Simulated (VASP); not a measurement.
# KRbBr2 (R-3m) in VASP: single point with PBEsol

Aim: the single point of KRbBr2 with PBEsol.

Everything below comes from runs of VASP 6.6.1. Logs are shortened: lines on timing, memory, paths and dates and some standing lists are left out, and cuts for length are marked.

**1. The cell of the first run**

Symmetry: R-3m, No. 166, trigonal system. Conventional cell: a = 4.692 Å, b = 4.692 Å, c = 25.146 Å, α = 90.00°, β = 90.00°, γ = 120.00°. K (site symmetry -3m) has 6 Br at 3.27 Å as nearest neighbours. Rb (site symmetry -3m) is surrounded by 6 Br at 3.59 Å. Around Br (site symmetry 3m) lie 3 K at 3.27 Å and 3 Rb at 3.59 Å.

The cell comes from a database or a generator and needn't be the stable form of this composition.

**2. Single point, PBEsol (Cl replaced by Br, lengths x 1.034, strained and moved within the space group)**

INCAR

```
SYSTEM = KRbBr2
ALGO = Normal ; EDIFF = 1E-7
ENCUT = 520 ; GGA = PS
ISIF = 2 ; ISMEAR = 0
LASPH = .TRUE. ; LCHARG = .FALSE.
LREAL = .FALSE. ; LWAVE = .FALSE.
NBANDS = 24 ; NELM = 100
PREC = Accurate ; SIGMA = 0.02
```

KPOINTS

```
k-points
0
G
  6 6 6
  0 0 0
```

POSCAR

```
KRbBr2
1.0
    2.3460226703      1.3544768201      8.3819211741
   -2.3460226703      1.3544768201      8.3819211741
    0.0000000000     -2.7089536404      8.3819211741
K Rb Br
1 1 2
Direct
    0.0000000000      0.0000000000      0.0000000000
    0.5000000000      0.5000000000      0.5000000000
    0.7396163256      0.7396163256      0.7396163256
    0.2603836744      0.2603836744      0.2603836744
```

Potentials or basis: VASP PAW PBE potentials, release 64 (K_sv, Rb_sv, Br).

Launch:

```bash
> cat potpaw_PBE.64/K_sv/POTCAR potpaw_PBE.64/Rb_sv/POTCAR potpaw_PBE.64/Br/POTCAR > POTCAR
> mpirun -np 1 vasp_std > vasp.out
```

OUTCAR:

```text
SYSTEM = KRbBr2
   EDIFF = 1E-7
   ENCUT = 520
   GGA = PS
   ISIF = 2
   ISMEAR = 0
   LASPH = .TRUE.
   LREAL = .FALSE.
   NELM = 100
   PREC = Accurate

 ion  position               nearest neighbor table
   1  0.000  0.000  0.000-   3 3.27   4 3.27   3 3.27   3 3.27   4 3.27   4 3.27
   2  0.500  0.500  0.500-   4 3.59   3 3.59   4 3.59   4 3.59   3 3.59   3 3.59
   3  0.740  0.740  0.740-   1 3.27   1 3.27   1 3.27   2 3.59   2 3.59   2 3.59
   4  0.260  0.260  0.260-   1 3.27   1 3.27   1 3.27   2 3.59   2 3.59   2 3.59

  LATTYP: Found a trigonal (rhomboedric) cell.
 ALAT       =     8.8088042545
 COS(alpha) =     0.8581398268

  Lattice vectors:

 A1 = (   2.3460226703,   1.3544768201,   8.3819211741)
 A2 = (  -2.3460226703,   1.3544768201,   8.3819211741)
 A3 = (   0.0000000000,  -2.7089536404,   8.3819211741)

Analysis of symmetry for initial positions (statically):
=====================================================================
 Subroutine PRICEL returns:
 Original cell was already a primitive cell.

 Routine SETGRP: Setting up the symmetry group for a
 trigonal (rhombohedral) supercell.

 Subroutine GETGRP returns: Found 12 space group operations
 (whereof 12 operations were pure point group operations)
 out of a pool of 12 trial point group operations.

The static configuration has the point symmetry D_3d.

Analysis of symmetry for dynamics (positions and initial velocities):
=====================================================================
 Subroutine PRICEL returns:
 Original cell was already a primitive cell.

 Routine SETGRP: Setting up the symmetry group for a
 trigonal (rhombohedral) supercell.

 Subroutine GETGRP returns: Found 12 space group operations
 (whereof 12 operations were pure point group operations)
 out of a pool of 12 trial point group operations.

The dynamic configuration has the point symmetry D_3d.

 Subroutine INISYM returns: Found 12 space group operations
 (whereof 12 operations are pure point group operations),
 and found     1 'primitive' translations

----------------------------------------------------------------------------------------

                                     Primitive cell

  volume of cell :     159.8080

  direct lattice vectors                    reciprocal lattice vectors
     2.346022670  1.354476820  8.381921174     0.213126670  0.123048740  0.039768130
    -2.346022670  1.354476820  8.381921174    -0.213126670  0.123048740  0.039768130
     0.000000000 -2.708953640  8.381921174     0.000000000 -0.246097481  0.039768130

  length of vectors
     8.808804255  8.808804255  8.808804255     0.249289940  0.249289940  0.249289940

  position of ions in fractional coordinates (direct lattice)
     0.000000000  0.000000000  0.000000000
     0.500000000  0.500000000  0.500000000
     0.739616326  0.739616326  0.739616326
     0.260383674  0.260383674  0.260383674

  ion indices of the primitive-cell ions
   primitive index   ion index
                 1           1
                 2           2
                 3           3
                 4           4

----------------------------------------------------------------------------------------

 KPOINTS: k-points

Automatic generation of k-mesh.
 Grid dimensions read from file:
 generate k-points for:    6    6    6

 Generating k-lattice:

  Cartesian coordinates                     Fractional coordinates (reciprocal lattice)
     0.035521112  0.020508123  0.006628022     0.166666667 -0.000000000  0.000000000
    -0.035521112  0.020508123  0.006628022    -0.000000000  0.166666667  0.000000000
     0.000000000 -0.041016247  0.006628022     0.000000000  0.000000000  0.166666667

  Length of vectors
     0.041548323  0.041548323  0.041548323

  Shift w.r.t. Gamma in fractional coordinates (k-lattice)
     0.000000000  0.000000000  0.000000000

 Subroutine IBZKPT returns following result:
 ===========================================

 Found     32 irreducible k-points:

 Following reciprocal coordinates:
            Coordinates               Weight
  0.000000  0.000000  0.000000      1.000000
  0.166667  0.000000 -0.000000      6.000000
  0.333333  0.000000 -0.000000      6.000000
  0.500000 -0.000000 -0.000000      3.000000
  0.166667  0.166667 -0.000000      6.000000
  0.333333  0.166667 -0.000000     12.000000
[... 16 lines left out ...]
  0.500000  0.500000  0.166667      6.000000
 -0.333333  0.500000  0.166667     12.000000
 [... further k-points ...]
   k-points           NKPTS =     32   k-points in BZ     NKDIM =     32   number of bands    NBANDS=     24
   number of dos      NEDOS =    301   number of ions     NIONS =      4
   total plane-waves  NPLWV = 343000
   dimension x,y,z NGX =    70 NGY =   70 NGZ =   70
   dimension x,y,z NGXF=   140 NGYF=  140 NGZF=  140
   ions per type =               1   1   2
   NGX,Y,Z   is equivalent  to a cutoff of  13.21, 13.21, 13.21 a.u.
   NGXF,Y,Z  is equivalent  to a cutoff of  26.42, 26.42, 26.42 a.u.
 SYSTEM =  KRbBr2
   PREC   = accura    normal or accurate (medium, high low for compatibility)
   ISTART =      0    job   : 0-new  1-cont  2-samecut
   ICHARG =      2    charge: 1-file 2-atom 10-const
   ISPIN  =      1    spin polarized calculation?
   LNONCOLLINEAR =      F non collinear calculations
   LSORBIT =      F    spin-orbit coupling
   LASPH  =      T    aspherical Exc in radial PAW
   ENCUT  =  520.0 eV  38.22 Ry    6.18 a.u.  16.38 16.38 16.38*2*pi/ulx,y,z
   NELM   =    100;   NELMIN=  2; NELMDL= -5     # of ELM steps
   EDIFF  = 0.1E-06   stopping-criterion for ELM
   LREAL  =      F    real-space projection
   EDIFFG = 0.1E-05   stopping-criterion for IOM
   NSW    =      0    number of steps for IOM
   IBRION =     -1    ionic relax: 0-MD 1-quasi-New 2-CG
   NFREE  =      0    steps in history (QN), initial steepest desc. (CG)
   ISIF   =      2    stress and relaxation
   ISYM   =      2    0-nonsym 1-usesym 2-fastsym
   POTIM  = 0.5000    time-step for ionic-motion
   TEBEG  =    0.0;   TEEND  =   0.0 temperature during run
   PSTRESS=    0.0 pullay stress
   NELECT =      32.0000    total number of electrons
   NUPDOWN=      -1.0000    fix difference up-down
   EMIN   =  10.00;   EMAX   =-10.00  energy-range for DOS
   EFERMI =   0.00;   METHOD = LEGACY
   ISMEAR =     0;   SIGMA  =   0.02  broadening in eV -4-tet -1-fermi 0-gaus
   EFERMI_NEDOS =   21; number of points for ismear=-14 and -15
   IALGO  =     38    algorithm
   IMIX   =      4    mixing-type and parameters
     AMIX     =   0.40;   BMIX     =  1.00
     AMIX_MAG =   1.60;   BMIX_MAG =  1.00
  volume/ion in A,a.u.               =      39.95       269.61
  Fermi-wavevector in a.u.,A,eV,Ry     =   0.957764  1.809912 12.480792  0.917312
  Thomas-Fermi vector in A             =   2.086811
   LORBIT       =      0    0 simple, 1 ext, 2 COOP (PROOUT), +10 PAW based schemes
   GGA     = PS    functional components
   LHFCALC =     F    Hartree Fock is set to
   AEXX    =    0.0000 exact exchange contribution
   IVDW    =     0    specifies the selected vdW correction
   LEPSILON=     F    determine dielectric tensor
   LRPA    =     F    only Hartree local field effects (RPA)
 non-spin polarized calculation
 Gauss-broadening in eV      SIGMA  =   0.02
  energy-cutoff  :      520.00
  volume of cell :      159.81
 maximum number of plane-waves:      4325
 NGX is ok and might be reduce to    70
   NGX = 33   NGY = 33   NGZ = 33

 number of electron      32.0000000 magnetization

 Free energy of the ion-electron system (eV)
  ---------------------------------------------------
  ext. energy  EPLUGINS =         0.00000000
  ---------------------------------------------------
  free energy    TOTEN  =       -12.69105901 eV

  energy without entropy =      -12.69105901  energy(sigma->0) =      -12.69105901

 E-fermi :  -1.7751     XC(G=0):  -7.2768

 val. band max:       -1.8674898461   @ k =   0.0000   0.0000   0.0000
 cond. band min:       2.0233768048   @ k =   0.0000   0.0000   0.0000
 fundamental gap:      3.8908666508
 Fermi energy:        -1.7751066038

 k-point     1 :       0.0000    0.0000    0.0000
  band No.  band energies     occupation
      1     -29.3700      2.00000
      2     -26.8566      2.00000
      3     -14.2518      2.00000
      4     -14.1513      2.00000
      5     -12.9230      2.00000
      6     -12.9230      2.00000
[... 16 lines left out ...]
     23       6.2183      0.00000
     24       6.2183      0.00000

 k-point     2 :       0.1667    0.0000   -0.0000
  band No.  band energies     occupation
      1     -29.3691      2.00000
      2     -26.8547      2.00000
      3     -14.2154      2.00000
      4     -14.1702      2.00000
      5     -12.9277      2.00000
      6     -12.9020      2.00000
[... 16 lines left out ...]
     23       6.4190      0.00000
     24       6.4370      0.00000

 k-point     3 :       0.3333    0.0000   -0.0000
  band No.  band energies     occupation
      1     -29.3673      2.00000
      2     -26.8508      2.00000
      3     -14.2115      2.00000
      4     -14.1299      2.00000
      5     -12.9372      2.00000
      6     -12.9271      2.00000
[... 16 lines left out ...]
     23       6.6737      0.00000
     24       6.7657      0.00000
[... 514 lines left out ...]
 k-point    23 :       0.5000    0.5000    0.1667
  band No.  band energies     occupation
      1     -29.3673      2.00000
      2     -26.8508      2.00000
      3     -14.2232      2.00000
      4     -14.1173      2.00000
      5     -12.9372      2.00000
      6     -12.9258      2.00000
[... 16 lines left out ...]
     23       6.8564      0.00000
     24       6.9914      0.00000

 k-point    24 :      -0.3333    0.5000    0.1667
  band No.  band energies     occupation
      1     -29.3663      2.00000
      2     -26.8489      2.00000
      3     -14.2087      2.00000
      4     -14.1099      2.00000
      5     -12.9602      2.00000
      6     -12.9129      2.00000
[... 16 lines left out ...]
     23       7.0133      0.00000
     24       7.1155      0.00000

 [... further k-points ...]

------------------------ aborting loop because EDIFF is reached ----------------------------------------

  FORCE on cell =-STRESS in cart. coord.  units (eV):
  Direction    XX          YY          ZZ          XY          YZ          ZX
  --------------------------------------------------------------------------------------
  -------------------------------------------------------------------------------------
  Total       -0.3112726     -0.3112726     -1.5939126      0.0000000      0.0000000      0.0000000
  in kB       -3.1207065     -3.1207065    -15.9799892      0.0000000      0.0000000      0.0000000
  external PRESSURE =      -7.4071340 kB  Pullay stress =       0.0000000 kB

 VOLUME and BASIS-vectors are now :
 -----------------------------------------------------------------------------
  energy-cutoff  :      520.00
  volume of cell :      159.81
      direct lattice vectors                 reciprocal lattice vectors
     2.346022670  1.354476820  8.381921174     0.213126670  0.123048740  0.039768130
    -2.346022670  1.354476820  8.381921174    -0.213126670  0.123048740  0.039768130
     0.000000000 -2.708953640  8.381921174     0.000000000 -0.246097481  0.039768130

 POSITION                                       TOTAL-FORCE (eV/Angst)
 -----------------------------------------------------------------------------------
      0.00000      0.00000      0.00000        -0.000000     -0.000000     -0.000000
      0.00000     -0.00000     12.57288         0.000000     -0.000000     -0.000000
      0.00000     -0.00000     18.59822        -0.000000     -0.000000      0.369376
      0.00000     -0.00000      6.54755        -0.000000      0.000000     -0.369376
 -----------------------------------------------------------------------------------
    total drift:                               -0.000000     -0.000000      0.000000

  FREE ENERGIE OF THE ION-ELECTRON SYSTEM (eV)
  ---------------------------------------------------
  free  energy   TOTEN  =       -12.6910590088 eV

  energy  without entropy=      -12.6910590088  energy(sigma->0) =      -12.69105901
```

Run time: 4.3 min. Hardware: 1 thread of Intel Xeon 6975P-C (Granite Rapids), shared host; peak memory 0.72 GiB.

What came out:

| Item | Value |
| --- | --- |
| Free energy | -12.6911 eV |
| Pressure | -0.7 GPa |
| Largest force | 0.369 eV/Å |
| Band gap on the k mesh | 3.89 eV, direct |

Forces in eV/Å, atoms in the order of the input:
```
K    0.000  0.000  0.000
Rb   0.000  0.000  0.000
Br   0.000  0.000  0.369
Br   0.000  0.000 -0.369
```

Stress tensor (GPa, compression positive):
```
-0.31  0.00  0.00
 0.00 -0.31  0.00
 0.00  0.00 -1.60
```

Caveat: the PAW data sets were made with another functional, which shifts forces and pressure a little.
